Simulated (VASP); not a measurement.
# Li2Se (Fm-3m) in VASP: relaxation of cell and atoms with LDA

Aim: the relaxation of cell and atoms of Li2Se with LDA.

All numbers are computed with VASP 6.6.1; they aren't measurements. Logs are shortened: lines on timing, memory, paths and dates and some standing lists are left out, and cuts for length are marked.

## (1) The cell of the first run

It takes space group Fm-3m (No. 225, cubic). Conventional cell: a = 5.847 Å, b = 5.847 Å, c = 5.847 Å, α = 90.00°, β = 90.00°, γ = 90.00°. Within 3.3 Å of Li (site symmetry -43m) lie 4 Se at 2.53 Å and 6 Li at 2.92 Å. Within 3.3 Å of Se (site symmetry m-3m) lie 8 Li at 2.53 Å.

## (2) Relaxation of cell and atoms, LDA

The input, INCAR:

```
SYSTEM = Li2Se
PREC     = Accurate       ! precision mode
ENCUT    = 750            ! plane-wave cutoff, eV
EDIFF    = 1E-7           ! SCF threshold, eV
ISMEAR   = 0              ! smearing method
SIGMA    = 0.01           ! smearing width, eV
LREAL    = .False.        ! projectors in reciprocal space
LASPH    = .True.         ! aspherical terms in the spheres
NELM     = 120            ! most SCF steps
ALGO     = Normal         ! electronic algorithm
ISIF     = 3              ! what is computed and relaxed
LWAVE    = .False.        ! write WAVECAR
LCHARG   = .False.        ! write CHGCAR
GGA      = CA             ! functional
IBRION   = 2              ! ionic algorithm
NSW      = 80             ! ionic steps
EDIFFG   = -0.001         ! ionic threshold
GGA_COMPAT= .False.      
NELMIN   = 4
```

The input, KPOINTS:

```
regular mesh
0
Gamma
  8 8 8
  0 0 0
```

The input, POSCAR:

```
Li2Se
1.0
    0.0000000000      2.9236344406      2.9236344406
    2.9236344406      0.0000000000      2.9236344406
    2.9236344406      2.9236344406      0.0000000000
Li Se
2 1
Direct
    0.2500000000      0.2500000000      0.2500000000
    0.7500000000      0.7500000000      0.7500000000
    0.0000000000      0.0000000000      0.0000000000
```

Potentials or basis: VASP PAW LDA potentials, release 64 (Li_sv, Se).

On the command line:

```
$ cat potpaw_LDA.64/Li_sv/POTCAR potpaw_LDA.64/Se/POTCAR > POTCAR
$ mpirun -np 1 vasp_std > vasp.out
```

OUTCAR:

```text
SYSTEM = Li2Se
   PREC = Accurate
   ENCUT = 750
   EDIFF = 1E-7
   ISMEAR = 0
   LREAL = .False.
   LASPH = .True.
   NELM = 120
   ISIF = 3
   GGA = CA
   IBRION = 2
   NSW = 80
   EDIFFG = -0.001
   NELMIN = 4

 ion  position               nearest neighbor table
   1  0.250  0.250  0.250-   3 2.53   3 2.53   3 2.53   3 2.53
   2  0.750  0.750  0.750-   3 2.53   3 2.53   3 2.53   3 2.53
   3  0.000  0.000  0.000-   2 2.53   2 2.53   2 2.53   1 2.53   2 2.53   1 2.53   1 2.53   1 2.53

  LATTYP: Found a face centered cubic cell.
 ALAT       =     5.8472688812

  Lattice vectors:

 A1 = (   0.0000000000,   2.9236344406,   2.9236344406)
 A2 = (   2.9236344406,   0.0000000000,   2.9236344406)
 A3 = (   2.9236344406,   2.9236344406,   0.0000000000)

Analysis of symmetry for initial positions (statically):
=====================================================================
 Subroutine PRICEL returns:
 Original cell was already a primitive cell.

 Routine SETGRP: Setting up the symmetry group for a
 face centered cubic supercell.

 Subroutine GETGRP returns: Found 48 space group operations
 (whereof 48 operations were pure point group operations)
 out of a pool of 48 trial point group operations.

The static configuration has the point symmetry O_h .

Analysis of symmetry for dynamics (positions and initial velocities):
=====================================================================
 Subroutine PRICEL returns:
 Original cell was already a primitive cell.

 Routine SETGRP: Setting up the symmetry group for a
 face centered cubic supercell.

 Subroutine GETGRP returns: Found 48 space group operations
 (whereof 48 operations were pure point group operations)
 out of a pool of 48 trial point group operations.

The dynamic configuration has the point symmetry O_h .

 Subroutine INISYM returns: Found 48 space group operations
 (whereof 48 operations are pure point group operations),
 and found     1 'primitive' translations

----------------------------------------------------------------------------------------

                                     Primitive cell

  volume of cell :      49.9803

  direct lattice vectors                    reciprocal lattice vectors
     0.000000000  2.923634441  2.923634441    -0.171020013  0.171020013  0.171020013
     2.923634441  0.000000000  2.923634441     0.171020013 -0.171020013  0.171020013
     2.923634441  2.923634441  0.000000000     0.171020013  0.171020013 -0.171020013

  length of vectors
     4.134643477  4.134643477  4.134643477     0.296215352  0.296215352  0.296215352

  position of ions in fractional coordinates (direct lattice)
     0.250000000  0.250000000  0.250000000
     0.750000000  0.750000000  0.750000000
     0.000000000  0.000000000  0.000000000

  ion indices of the primitive-cell ions
   primitive index   ion index
                 1           1
                 2           2
                 3           3

----------------------------------------------------------------------------------------

 KPOINTS: regular mesh

Automatic generation of k-mesh.
 Grid dimensions read from file:
 generate k-points for:    8    8    8

 Generating k-lattice:

  Cartesian coordinates                     Fractional coordinates (reciprocal lattice)
    -0.021377502  0.021377502  0.021377502     0.125000000  0.000000000  0.000000000
     0.021377502 -0.021377502  0.021377502     0.000000000  0.125000000  0.000000000
     0.021377502  0.021377502 -0.021377502     0.000000000  0.000000000  0.125000000

  Length of vectors
     0.037026919  0.037026919  0.037026919

  Shift w.r.t. Gamma in fractional coordinates (k-lattice)
     0.000000000  0.000000000  0.000000000

 Subroutine IBZKPT returns following result:
 ===========================================

 Found     29 irreducible k-points:

 Following reciprocal coordinates:
            Coordinates               Weight
  0.000000  0.000000  0.000000      1.000000
  0.125000  0.000000  0.000000      8.000000
  0.250000  0.000000  0.000000      8.000000
  0.375000  0.000000  0.000000      8.000000
  0.500000  0.000000  0.000000      4.000000
  0.125000  0.125000  0.000000      6.000000
[... 16 lines left out ...]
  0.500000  0.250000  0.125000     48.000000
 -0.375000  0.250000  0.125000     24.000000
 [... further k-points ...]
   k-points           NKPTS =     29   k-points in BZ     NKDIM =     29   number of bands    NBANDS=     10
   number of dos      NEDOS =    301   number of ions     NIONS =      3
   total plane-waves  NPLWV =  64000
   dimension x,y,z NGX =    40 NGY =   40 NGZ =   40
   dimension x,y,z NGXF=    80 NGYF=   80 NGZF=   80
   ions per type =               2   1
   NGX,Y,Z   is equivalent  to a cutoff of  16.08, 16.08, 16.08 a.u.
   NGXF,Y,Z  is equivalent  to a cutoff of  32.17, 32.17, 32.17 a.u.
 SYSTEM =  Li2Se
   PREC   = accura    normal or accurate (medium, high low for compatibility)
   ISTART =      0    job   : 0-new  1-cont  2-samecut
   ICHARG =      2    charge: 1-file 2-atom 10-const
   ISPIN  =      1    spin polarized calculation?
   LNONCOLLINEAR =      F non collinear calculations
   LSORBIT =      F    spin-orbit coupling
   LASPH  =      T    aspherical Exc in radial PAW
   ENCUT  =  750.0 eV  55.12 Ry    7.42 a.u.   9.23  9.23  9.23*2*pi/ulx,y,z
   NELM   =    120;   NELMIN=  4; NELMDL= -5     # of ELM steps
   EDIFF  = 0.1E-06   stopping-criterion for ELM
   LREAL  =      F    real-space projection
   EDIFFG = -.1E-02   stopping-criterion for IOM
   NSW    =     80    number of steps for IOM
   IBRION =      2    ionic relax: 0-MD 1-quasi-New 2-CG
   NFREE  =      1    steps in history (QN), initial steepest desc. (CG)
   ISIF   =      3    stress and relaxation
   ISYM   =      2    0-nonsym 1-usesym 2-fastsym
   POTIM  = 0.5000    time-step for ionic-motion
   TEBEG  =    0.0;   TEEND  =   0.0 temperature during run
   PSTRESS=    0.0 pullay stress
   NELECT =      12.0000    total number of electrons
   NUPDOWN=      -1.0000    fix difference up-down
   EMIN   =  10.00;   EMAX   =-10.00  energy-range for DOS
   EFERMI =   0.00;   METHOD = LEGACY
   ISMEAR =     0;   SIGMA  =   0.01  broadening in eV -4-tet -1-fermi 0-gaus
   EFERMI_NEDOS =   21; number of points for ismear=-14 and -15
   IALGO  =     38    algorithm
   IMIX   =      4    mixing-type and parameters
     AMIX     =   0.40;   BMIX     =  1.00
     AMIX_MAG =   1.60;   BMIX_MAG =  1.00
  volume/ion in A,a.u.               =      16.66       112.43
  Fermi-wavevector in a.u.,A,eV,Ry     =   1.017503  1.922801 14.086268  1.035311
  Thomas-Fermi vector in A             =   2.150907
   LORBIT       =      0    0 simple, 1 ext, 2 COOP (PROOUT), +10 PAW based schemes
   GGA     = CA    functional components
   LHFCALC =     F    Hartree Fock is set to
   AEXX    =    0.0000 exact exchange contribution
   IVDW    =     0    specifies the selected vdW correction
   LEPSILON=     F    determine dielectric tensor
   LRPA    =     F    only Hartree local field effects (RPA)
 conjugate gradient relaxation of ions
 non-spin polarized calculation
 Gauss-broadening in eV      SIGMA  =   0.01
  energy-cutoff  :      750.00
  volume of cell :       49.98
 maximum number of plane-waves:      2351
 NGX is ok and might be reduce to    40
   NGX = 19   NGY = 19   NGZ = 19

--------------------------------------- Ionic step        1  -------------------------------------------

 number of electron      11.9999998 magnetization

 Free energy of the ion-electron system (eV)
  ---------------------------------------------------
  ext. energy  EPLUGINS =         0.00000000
  ---------------------------------------------------
  free energy    TOTEN  =       -12.17889608 eV

  energy without entropy =      -12.17889608  energy(sigma->0) =      -12.17889608

------------------------ aborting loop because EDIFF is reached ----------------------------------------

  FORCE on cell =-STRESS in cart. coord.  units (eV):
  Direction    XX          YY          ZZ          XY          YZ          ZX
  --------------------------------------------------------------------------------------
  -------------------------------------------------------------------------------------
  Total        0.0070563      0.0070563      0.0070563      0.0000000      0.0000000      0.0000000
  in kB        0.2261987      0.2261987      0.2261987      0.0000000      0.0000000      0.0000000
  external PRESSURE =       0.2261987 kB  Pullay stress =       0.0000000 kB
[... 59 lines left out ...]
  energy  without entropy=      -12.1788977820  energy(sigma->0) =      -12.17889778

--------------------------------------- Ionic step        3  -------------------------------------------

 number of electron      11.9999998 magnetization

 Free energy of the ion-electron system (eV)
  ---------------------------------------------------
  ext. energy  EPLUGINS =         0.00000000
  ---------------------------------------------------
  free energy    TOTEN  =       -12.17889791 eV

  energy without entropy =      -12.17889791  energy(sigma->0) =      -12.17889791

 E-fermi :   1.5305     XC(G=0):  -8.8334

 val. band max:        1.4562629098   @ k =   0.0000   0.0000   0.0000
 cond. band min:       4.1935540123   @ k =   0.5000   0.5000   0.0000
 fundamental gap:      2.7372911025
 Fermi energy:         1.5305451229

 k-point     1 :       0.0000    0.0000    0.0000
  band No.  band energies     occupation
      1     -42.1532      2.00000
      2     -42.1158      2.00000
      3     -10.1806      2.00000
      4       1.4563      2.00000
      5       1.4563      2.00000
      6       1.4563      2.00000
      7       5.0055      0.00000
      8       6.9545      0.00000
      9       6.9545      0.00000
     10       6.9545      0.00000
[... 287 lines left out ...]
 k-point    24 :      -0.3750    0.2500    0.1250
  band No.  band energies     occupation
      1     -42.1337      2.00000
      2     -42.1337      2.00000
      3      -9.6947      2.00000
      4      -1.4443      2.00000
      5       0.0018      2.00000
      6       0.3894      2.00000
      7       6.8126      0.00000
      8       7.3055      0.00000
      9       9.2156      0.00000
     10      10.0323      0.00000

 [... further k-points ...]
[... 5 lines left out ...]
  --------------------------------------------------------------------------------------
  -------------------------------------------------------------------------------------
  Total       -0.0011402     -0.0011402     -0.0011402      0.0000000      0.0000000      0.0000000
  in kB       -0.0365234     -0.0365234     -0.0365234      0.0000000      0.0000000      0.0000000
  external PRESSURE =      -0.0365234 kB  Pullay stress =       0.0000000 kB
[... 18 lines left out ...]
  FREE ENERGIE OF THE ION-ELECTRON SYSTEM (eV)
  ---------------------------------------------------
  free  energy   TOTEN  =       -12.1788979139 eV

  energy  without entropy=      -12.1788979139  energy(sigma->0) =      -12.17889791

 reached required accuracy - stopping structural energy minimisation
```

It took 47 s on 1 thread of Intel Xeon 6975P-C (Granite Rapids), shared host; peak memory 0.2 GiB.

What came out:

- Free energy: -12.1789 eV
- Relaxed volume: 16.67 Å³/atom
- Relaxed cell: a = 4.136 Å, b = 4.136 Å, c = 4.136 Å, α = 60.00°, β = 60.00°, γ = 60.00°
- Space group after relaxing (to 0.1 Å): Fm-3m (No. 225)
- Energy gained by relaxing: 0.0 meV/atom
- Ionic steps: 3
- Pressure after relaxing: 0.0 GPa
- Band gap on the k mesh: 2.74 eV (least direct gap 3.55 eV)

Final structure:
```
Li Se
1.0
     0.00000    2.92438    2.92438
     2.92438    0.00000    2.92438
     2.92438    2.92438    0.00000
Li Se
2 1
Direct
  0.25000 0.25000 0.25000
  0.75000 0.75000 0.75000
  0.00000 0.00000 0.00000
```

Levels at points of the mesh, in eV from the valence-band top:
| k point | band 2 | band 3 | band 4 | band 5 | band 6 | band 7 | band 8 | band 9 | band 10 |
| --- | --- | --- | --- | --- | --- | --- | --- | --- | --- |
| (0.00, 0.00, 0.00) | -43.57 | -11.64 | 0.00 | 0.00 | 0.00 | 3.55 | 5.50 | 5.50 | 5.50 |
| (0.50, 0.00, 0.00) | -43.59 | -11.22 | -3.21 | -0.60 | -0.60 | 5.30 | 5.85 | 5.85 | 8.10 |
| (0.50, 0.50, 0.00) | -43.58 | -11.09 | -2.47 | -1.64 | -1.64 | 2.74 | 6.31 | 10.64 | 10.64 |

A k mesh can miss the band edges.
